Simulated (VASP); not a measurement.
# Li3ClO (P4mm) in VASP: further runs

Runs on Li3ClO. Level: PBE. Tasks: single point.

Program: VASP 6.6.1. These are calculated values, not measurements. Logs are shortened: lines on timing, memory, paths and dates and some standing lists are left out, and cuts for length are marked.

**1. The cell of the first run**

Symmetry: P4mm, No. 99, tetragonal system. Conventional cell: a = 3.887 Å, b = 3.887 Å, c = 3.887 Å, α = 90.00°, β = 90.00°, γ = 90.00°. Around Li (site symmetry 4mm) lie 2 O at 1.88 to 2.01 Å. Around Li (site symmetry 2mm) lie 2 O at 1.95 Å. Cl (site symmetry 4mm) is surrounded by 8 Li at 2.45 to 2.77 Å. O (site symmetry 4mm) has 6 Li at 1.88 to 2.01 Å as nearest neighbours.

The cell comes from a database or a generator and needn't be the stable form of this composition.

**2. Single point, PBE (mode 4 (138.6 1/cm) frozen in, largest displacement +0.263 Å)**

INCAR reads:

```
PREC     = Accurate       # precision mode
ENCUT    = 520            # plane-wave cutoff, eV
EDIFF    = 1E-6           # SCF threshold, eV
ISMEAR   = 0              # smearing method
SIGMA    = 0.05           # smearing width, eV
LREAL    = F              # projectors in reciprocal space
LASPH    = T              # aspherical terms in the spheres
NELM     = 100            # most SCF steps
ALGO     = Normal         # electronic algorithm
ISIF     = 2              # what is computed and relaxed
LWAVE    = F              # write WAVECAR
LCHARG   = T              # write CHGCAR
GGA      = PE             # functional
LELF     = T              # ELF
LVHAR    = T            
NBANDS   = 19             # bands
```

KPOINTS reads:

```
regular mesh
0
Gamma
  6 6 6
```

POSCAR reads:

```
Li3ClO
1.0
    3.8866154608      0.0000000000      0.0000000000
    0.0000000000      3.8866154608      0.0000000000
    0.0000000000      0.0000000000      3.8866154608
Li Cl O
3 1 1
Direct
    0.0429347042      0.5000000000      0.5000000000
    0.5675394833      0.0000000000      0.5000000000
    0.5675394833      0.5000000000      0.0000000000
   -0.0466843026      0.0000000000      0.0000000000
    0.5262231173      0.5000000000      0.5000000000
```

Potentials or basis: VASP PAW PBE potentials, release 64 (Li_sv, Cl, O).

Command:

```
> cat potpaw_PBE.64/Li_sv/POTCAR potpaw_PBE.64/Cl/POTCAR potpaw_PBE.64/O/POTCAR > POTCAR
> mpirun -np 1 vasp_std > vasp.out
```

OUTCAR:

```text
PREC = Accurate
   ENCUT = 520
   EDIFF = 1E-6
   ISMEAR = 0
   LREAL = F
   LASPH = T
   NELM = 100
   ISIF = 2
   GGA = PE

 ion  position               nearest neighbor table
   1  0.043  0.500  0.500-   5 1.88   5 2.01
   2  0.568  0.000  0.500-   5 1.95   5 1.95   4 2.45   4 2.45
   3  0.568  0.500  0.000-   5 1.95   5 1.95   4 2.45   4 2.45
   4  0.953  0.000  0.000-   2 2.45   3 2.45   2 2.45   3 2.45
   5  0.526  0.500  0.500-   1 1.88   2 1.95   3 1.95   3 1.95   2 1.95   1 2.01

  LATTYP: Found a simple cubic cell.
 ALAT       =     3.8866154608

  Lattice vectors:

 A1 = (   3.8866154608,   0.0000000000,   0.0000000000)
 A2 = (   0.0000000000,   3.8866154608,   0.0000000000)
 A3 = (   0.0000000000,   0.0000000000,   3.8866154608)

Analysis of symmetry for initial positions (statically):
=====================================================================
 Subroutine PRICEL returns:
 Original cell was already a primitive cell.

 Routine SETGRP: Setting up the symmetry group for a
 simple cubic supercell.

 Subroutine GETGRP returns: Found  8 space group operations
 (whereof  8 operations were pure point group operations)
 out of a pool of 48 trial point group operations.

The static configuration has the point symmetry C_4v.

Analysis of symmetry for dynamics (positions and initial velocities):
=====================================================================
 Subroutine PRICEL returns:
 Original cell was already a primitive cell.

 Routine SETGRP: Setting up the symmetry group for a
 simple cubic supercell.

 Subroutine GETGRP returns: Found  8 space group operations
 (whereof  8 operations were pure point group operations)
 out of a pool of 48 trial point group operations.

The dynamic configuration has the point symmetry C_4v.

 Subroutine INISYM returns: Found  8 space group operations
 (whereof  8 operations are pure point group operations),
 and found     1 'primitive' translations

----------------------------------------------------------------------------------------

                                     Primitive cell

  volume of cell :      58.7104

  direct lattice vectors                    reciprocal lattice vectors
     3.886615461  0.000000000  0.000000000     0.257293270  0.000000000  0.000000000
     0.000000000  3.886615461  0.000000000     0.000000000  0.257293270  0.000000000
     0.000000000  0.000000000  3.886615461     0.000000000  0.000000000  0.257293270

  length of vectors
     3.886615461  3.886615461  3.886615461     0.257293270  0.257293270  0.257293270

  position of ions in fractional coordinates (direct lattice)
     0.042934704  0.500000000  0.500000000
     0.567539483  0.000000000  0.500000000
     0.567539483  0.500000000  0.000000000
     0.953315697  0.000000000  0.000000000
     0.526223117  0.500000000  0.500000000

  ion indices of the primitive-cell ions
   primitive index   ion index
                 1           1
                 2           2
                 3           3
                 4           4
                 5           5

----------------------------------------------------------------------------------------

 KPOINTS: regular mesh

Automatic generation of k-mesh.
 Grid dimensions read from file:
 generate k-points for:    6    6    6

 Generating k-lattice:

  Cartesian coordinates                     Fractional coordinates (reciprocal lattice)
     0.042882212  0.000000000  0.000000000     0.166666667  0.000000000  0.000000000
     0.000000000  0.042882212  0.000000000     0.000000000  0.166666667  0.000000000
     0.000000000  0.000000000  0.042882212     0.000000000  0.000000000  0.166666667

  Length of vectors
     0.042882212  0.042882212  0.042882212

  Shift w.r.t. Gamma in fractional coordinates (k-lattice)
     0.000000000  0.000000000  0.000000000

 Subroutine IBZKPT returns following result:
 ===========================================

 Found     40 irreducible k-points:

 Following reciprocal coordinates:
            Coordinates               Weight
  0.000000  0.000000  0.000000      1.000000
  0.166667  0.000000  0.000000      2.000000
  0.000000  0.166667  0.000000      4.000000
  0.333333  0.000000  0.000000      2.000000
  0.000000  0.333333  0.000000      4.000000
  0.500000  0.000000  0.000000      1.000000
[... 16 lines left out ...]
  0.166667  0.166667  0.166667      8.000000
  0.333333  0.166667  0.166667      8.000000
 [... further k-points ...]
   k-points           NKPTS =     40   k-points in BZ     NKDIM =     40   number of bands    NBANDS=     19
   number of dos      NEDOS =    301   number of ions     NIONS =      5
   total plane-waves  NPLWV =  27000
   dimension x,y,z NGX =    30 NGY =   30 NGZ =   30
   dimension x,y,z NGXF=    60 NGYF=   60 NGZF=   60
   ions per type =               3   1   1
   NGX,Y,Z   is equivalent  to a cutoff of  12.83, 12.83, 12.83 a.u.
   NGXF,Y,Z  is equivalent  to a cutoff of  25.66, 25.66, 25.66 a.u.
 SYSTEM =  unknown system
   PREC   = accura    normal or accurate (medium, high low for compatibility)
   ISTART =      0    job   : 0-new  1-cont  2-samecut
   ICHARG =      2    charge: 1-file 2-atom 10-const
   ISPIN  =      1    spin polarized calculation?
   LNONCOLLINEAR =      F non collinear calculations
   LSORBIT =      F    spin-orbit coupling
   LASPH  =      T    aspherical Exc in radial PAW
   ENCUT  =  520.0 eV  38.22 Ry    6.18 a.u.   7.23  7.23  7.23*2*pi/ulx,y,z
   NELM   =    100;   NELMIN=  2; NELMDL= -5     # of ELM steps
   EDIFF  = 0.1E-05   stopping-criterion for ELM
   LREAL  =      F    real-space projection
   EDIFFG = 0.1E-04   stopping-criterion for IOM
   NSW    =      0    number of steps for IOM
   IBRION =     -1    ionic relax: 0-MD 1-quasi-New 2-CG
   NFREE  =      0    steps in history (QN), initial steepest desc. (CG)
   ISIF   =      2    stress and relaxation
   ISYM   =      2    0-nonsym 1-usesym 2-fastsym
   POTIM  = 0.5000    time-step for ionic-motion
   TEBEG  =    0.0;   TEEND  =   0.0 temperature during run
   PSTRESS=    0.0 pullay stress
   NELECT =      22.0000    total number of electrons
   NUPDOWN=      -1.0000    fix difference up-down
   EMIN   =  10.00;   EMAX   =-10.00  energy-range for DOS
   EFERMI =   0.00;   METHOD = LEGACY
   ISMEAR =     0;   SIGMA  =   0.05  broadening in eV -4-tet -1-fermi 0-gaus
   EFERMI_NEDOS =   21; number of points for ismear=-14 and -15
   IALGO  =     38    algorithm
   IMIX   =      4    mixing-type and parameters
     AMIX     =   0.40;   BMIX     =  1.00
     AMIX_MAG =   1.60;   BMIX_MAG =  1.00
  volume/ion in A,a.u.               =      11.74        79.24
  Fermi-wavevector in a.u.,A,eV,Ry     =   1.180259  2.230367 18.953084  1.393012
  Thomas-Fermi vector in A             =   2.316555
   LORBIT       =      0    0 simple, 1 ext, 2 COOP (PROOUT), +10 PAW based schemes
   GGA     = PE    functional components
   LHFCALC =     F    Hartree Fock is set to
   AEXX    =    0.0000 exact exchange contribution
   IVDW    =     0    specifies the selected vdW correction
   LEPSILON=     F    determine dielectric tensor
   LRPA    =     F    only Hartree local field effects (RPA)
 non-spin polarized calculation
 Gauss-broadening in eV      SIGMA  =   0.05
  energy-cutoff  :      520.00
  volume of cell :       58.71
 maximum number of plane-waves:      1602
 NGX is ok and might be reduce to    30
   NGX = 15   NGY = 15   NGZ = 15

 number of electron      21.9999988 magnetization

 Free energy of the ion-electron system (eV)
  ---------------------------------------------------
  ext. energy  EPLUGINS =         0.00000000
  ---------------------------------------------------
  free energy    TOTEN  =       -21.55265290 eV

  energy without entropy =      -21.55265290  energy(sigma->0) =      -21.55265290

 E-fermi :   2.1214     XC(G=0):  -9.1409

 val. band max:        1.8183127783   @ k =   0.5000   0.5000   0.0000
 cond. band min:       6.6058126818   @ k =   0.0000   0.0000   0.0000
 fundamental gap:      4.7874999034
 Fermi energy:         2.1213749471

 k-point     1 :       0.0000    0.0000    0.0000
  band No.  band energies     occupation
      1     -41.7327      2.00000
      2     -41.6089      2.00000
      3     -41.5717      2.00000
      4     -13.3691      2.00000
      5     -12.4710      2.00000
      6      -1.3669      2.00000
[... 11 lines left out ...]
     18      13.7613      0.00000
     19      13.8790      0.00000

 k-point     2 :       0.1667    0.0000    0.0000
  band No.  band energies     occupation
      1     -41.7302      2.00000
      2     -41.6109      2.00000
      3     -41.5717      2.00000
      4     -13.3213      2.00000
      5     -12.5249      2.00000
      6      -1.2645      2.00000
[... 11 lines left out ...]
     18      13.6940      0.00000
     19      14.0593      0.00000

 k-point     3 :       0.0000    0.1667    0.0000
  band No.  band energies     occupation
      1     -41.7312      2.00000
      2     -41.6070      2.00000
      3     -41.5747      2.00000
      4     -13.3142      2.00000
      5     -12.5346      2.00000
      6      -1.4991      2.00000
[... 11 lines left out ...]
     18      13.5713      0.00000
     19      14.4123      0.00000

 k-point     4 :       0.3333    0.0000    0.0000
  band No.  band energies     occupation
      1     -41.7251      2.00000
      2     -41.6153      2.00000
      3     -41.5716      2.00000
      4     -13.2019      2.00000
      5     -12.6555      2.00000
      6      -1.5928      2.00000
[... 11 lines left out ...]
     18      13.2329      0.00000
     19      14.5316      0.00000

 k-point     5 :       0.0000    0.3333    0.0000
  band No.  band energies     occupation
      1     -41.7282      2.00000
      2     -41.6014      2.00000
      3     -41.5824      2.00000
      4     -13.1660      2.00000
      5     -12.6995      2.00000
      6      -1.7668      2.00000
[... 11 lines left out ...]
     18      13.4297      0.00000
     19      13.9457      0.00000

 k-point     6 :       0.5000    0.0000    0.0000
  band No.  band energies     occupation
      1     -41.7223      2.00000
      2     -41.6176      2.00000
      3     -41.5715      2.00000
      4     -13.1148      2.00000
      5     -12.7475      2.00000
      6      -1.7611      2.00000
[... 11 lines left out ...]
     18      13.0026      0.00000
     19      14.7210      0.00000

 k-point     7 :       0.0000    0.5000    0.0000
  band No.  band energies     occupation
      1     -41.7266      2.00000
      2     -41.5942      2.00000
      3     -41.5905      2.00000
      4     -13.0174      2.00000
      5     -12.8557      2.00000
      6      -1.9002      2.00000
[... 11 lines left out ...]
     18      13.6262      0.00000
     19      14.9748      0.00000

 k-point     8 :       0.1667    0.1667    0.0000
  band No.  band energies     occupation
      1     -41.7290      2.00000
      2     -41.6087      2.00000
      3     -41.5747      2.00000
      4     -13.2724      2.00000
      5     -12.5774      2.00000
      6      -1.5523      2.00000
[... 256 lines left out ...]
 k-point    20 :       0.3333    0.0000    0.5000
  band No.  band energies     occupation
      1     -41.7230      2.00000
      2     -41.5939      2.00000
      3     -41.5933      2.00000
      4     -13.0649      2.00000
      5     -12.7645      2.00000
      6      -2.1633      2.00000
[... 11 lines left out ...]
     18      15.1635      0.00000
     19      15.9511      0.00000

 k-point    21 :       0.5000    0.5000    0.0000
  band No.  band energies     occupation
      1     -41.7217      2.00000
      2     -41.5942      2.00000
      3     -41.5939      2.00000
      4     -13.0805      2.00000
      5     -12.7330      2.00000
      6      -2.2323      2.00000
[... 11 lines left out ...]
     18      15.4183      0.00000
     19      16.2598      0.00000

 k-point    22 :       0.0000    0.5000    0.5000
  band No.  band energies     occupation
      1     -41.7222      2.00000
      2     -41.5937      2.00000
      3     -41.5937      2.00000
      4     -13.0751      2.00000
      5     -12.7397      2.00000
      6      -2.2410      2.00000
[... 11 lines left out ...]
     18      15.6724      0.00000
     19      16.1137      0.00000

 k-point    23 :       0.1667    0.1667    0.1667
  band No.  band energies     occupation
      1     -41.7280      2.00000
      2     -41.6068      2.00000
      3     -41.5773      2.00000
      4     -13.2306      2.00000
      5     -12.6186      2.00000
      6      -1.5143      2.00000
[... 11 lines left out ...]
     18      14.1246      0.00000
     19      14.5616      0.00000

 k-point    24 :       0.3333    0.1667    0.1667
  band No.  band energies     occupation
      1     -41.7241      2.00000
      2     -41.6100      2.00000
      3     -41.5771      2.00000
      4     -13.1489      2.00000
      5     -12.6937      2.00000
      6      -1.7882      2.00000
[... 11 lines left out ...]
     18      13.9793      0.00000
     19      15.2413      0.00000

 [... further k-points ...]
[... 5 lines left out ...]
  --------------------------------------------------------------------------------------
  -------------------------------------------------------------------------------------
  Total        0.6129923      0.4011863      0.4011863     -0.0000000     -0.0000000      0.0000000
  in kB       16.7282634     10.9481816     10.9481816     -0.0000000     -0.0000000      0.0000000
  external PRESSURE =      12.8748756 kB  Pullay stress =       0.0000000 kB

 VOLUME and BASIS-vectors are now :
 -----------------------------------------------------------------------------
  energy-cutoff  :      520.00
  volume of cell :       58.71
      direct lattice vectors                 reciprocal lattice vectors
     3.886615461  0.000000000  0.000000000     0.257293270  0.000000000  0.000000000
     0.000000000  3.886615461  0.000000000     0.000000000  0.257293270  0.000000000
     0.000000000  0.000000000  3.886615461     0.000000000  0.000000000  0.257293270

 POSITION                                       TOTAL-FORCE (eV/Angst)
 -----------------------------------------------------------------------------------
      0.16687      1.94331      1.94331        -0.089190      0.000000      0.000000
      2.20581      0.00000      1.94331        -0.237773      0.000000     -0.000000
      2.20581      1.94331      0.00000        -0.237773      0.000000     -0.000000
      3.70517      0.00000      0.00000         0.608981      0.000000      0.000000
      2.04523      1.94331      1.94331        -0.044246     -0.000000      0.000000
 -----------------------------------------------------------------------------------
    total drift:                                0.002756      0.000000     -0.000005

  FREE ENERGIE OF THE ION-ELECTRON SYSTEM (eV)
  ---------------------------------------------------
  free  energy   TOTEN  =       -21.5526529024 eV

  energy  without entropy=      -21.5526529024  energy(sigma->0) =      -21.55265290
```

It took 21 s on 1 thread of Intel Xeon 6975P-C (Granite Rapids), shared host; peak memory 0.18 GiB.

What came out:

* Free energy: -21.5527 eV
* Largest force: 0.609 eV/Å
* Band gap on the k mesh: 4.79 eV, indirect (least direct gap 4.87 eV)

Forces in eV/Å, atoms in the order of the input:
```
Li  -0.089  0.000  0.000
Li  -0.238  0.000  0.000
Li  -0.238  0.000  0.000
Cl   0.609  0.000  0.000
O   -0.044  0.000  0.000
```

Caveat: the cutoff is under 1.25 times the usual one of these potentials, so pressure, stress and relaxed cells hold a basis-set (Pulay) error.

**3. Single point, PBE (mode 4 (138.6 1/cm) frozen in, largest displacement +0.113 Å)**

INCAR reads:

```
SYSTEM = Li3ClO
  PREC = Accurate
  ENCUT = 520
  EDIFF = 1E-7
  ISMEAR = 0
  SIGMA = 0.05
  LREAL = .FALSE.
  LASPH = .TRUE.
  NELM = 100
  ALGO = Fast
  ISIF = 2
  LWAVE = .FALSE.
  LCHARG = .FALSE.
  GGA = PE
  NBANDS = 19
```

KPOINTS reads:

```
Automatic mesh
0
G
  6 6 6
  0 0 0
```

POSCAR reads:

```
Li3ClO
1.0
    3.8866154608      0.0000000000      0.0000000000
    0.0000000000      3.8866154608      0.0000000000
    0.0000000000      0.0000000000      3.8866154608
Li Cl O
3 1 1
Direct
    0.0184005875      0.5000000000      0.5000000000
    0.5289454928      0.0000000000      0.5000000000
    0.5289454928      0.5000000000      0.0000000000
   -0.0200075583      0.0000000000      0.0000000000
    0.5112384788      0.5000000000      0.5000000000
```

Potentials or basis: VASP PAW PBE potentials, release 64 (Li_sv, Cl, O).

Command:

```
> cat potpaw_PBE.64/Li_sv/POTCAR potpaw_PBE.64/Cl/POTCAR potpaw_PBE.64/O/POTCAR > POTCAR
> mpirun -np 1 vasp_std > vasp.out
```

Wall time 38 s (1 thread of Intel Xeon 6975P-C (Granite Rapids), shared host); peak memory 0.18 GiB.

Results (log left out):

```yaml
Free_energy: -21.6437 eV
Largest_force: 0.207 eV/Å
Band_gap_on_the_k_mesh: 4.84 eV, indirect (least direct gap 4.86 eV)
```

Forces in eV/Å, atoms in the order of the input:
```
Li  -0.040  0.000  0.000
Li  -0.063  0.000  0.000
Li  -0.063  0.000  0.000
Cl   0.207  0.000  0.000
O   -0.041  0.000  0.000
```

Levels at points of the mesh, in eV from the valence-band top:
| k point | band 8 | band 9 | band 10 | band 11 | band 12 | band 13 | band 14 | band 15 |
| --- | --- | --- | --- | --- | --- | --- | --- | --- |
| (0.00, 0.00, 0.00) | -3.00 | -0.54 | -0.50 | -0.50 | 4.84 | 6.99 | 7.05 | 11.82 |
| (0.50, 0.00, 0.00) | -2.48 | -1.04 | -1.04 | -0.96 | 6.53 | 6.54 | 8.98 | 8.98 |
| (0.00, 0.50, 0.00) | -2.44 | -1.08 | -1.07 | -0.95 | 6.51 | 6.55 | 8.70 | 8.99 |
| (0.50, 0.50, 0.00) | -2.25 | -0.87 | 0.00 | 0.00 | 4.86 | 6.82 | 7.95 | 7.98 |
| (0.00, 0.50, 0.50) | -2.24 | -0.88 | 0.00 | 0.00 | 4.96 | 6.82 | 7.96 | 7.96 |
| (0.50, 0.50, 0.50) | -3.64 | -0.71 | -0.69 | -0.69 | 8.30 | 8.30 | 8.80 | 8.86 |

Caveat: the cutoff is under 1.25 times the usual one of these potentials, so pressure, stress and relaxed cells hold a basis-set (Pulay) error. A k mesh can miss the band edges.

(Continued in part 2 of 2.)
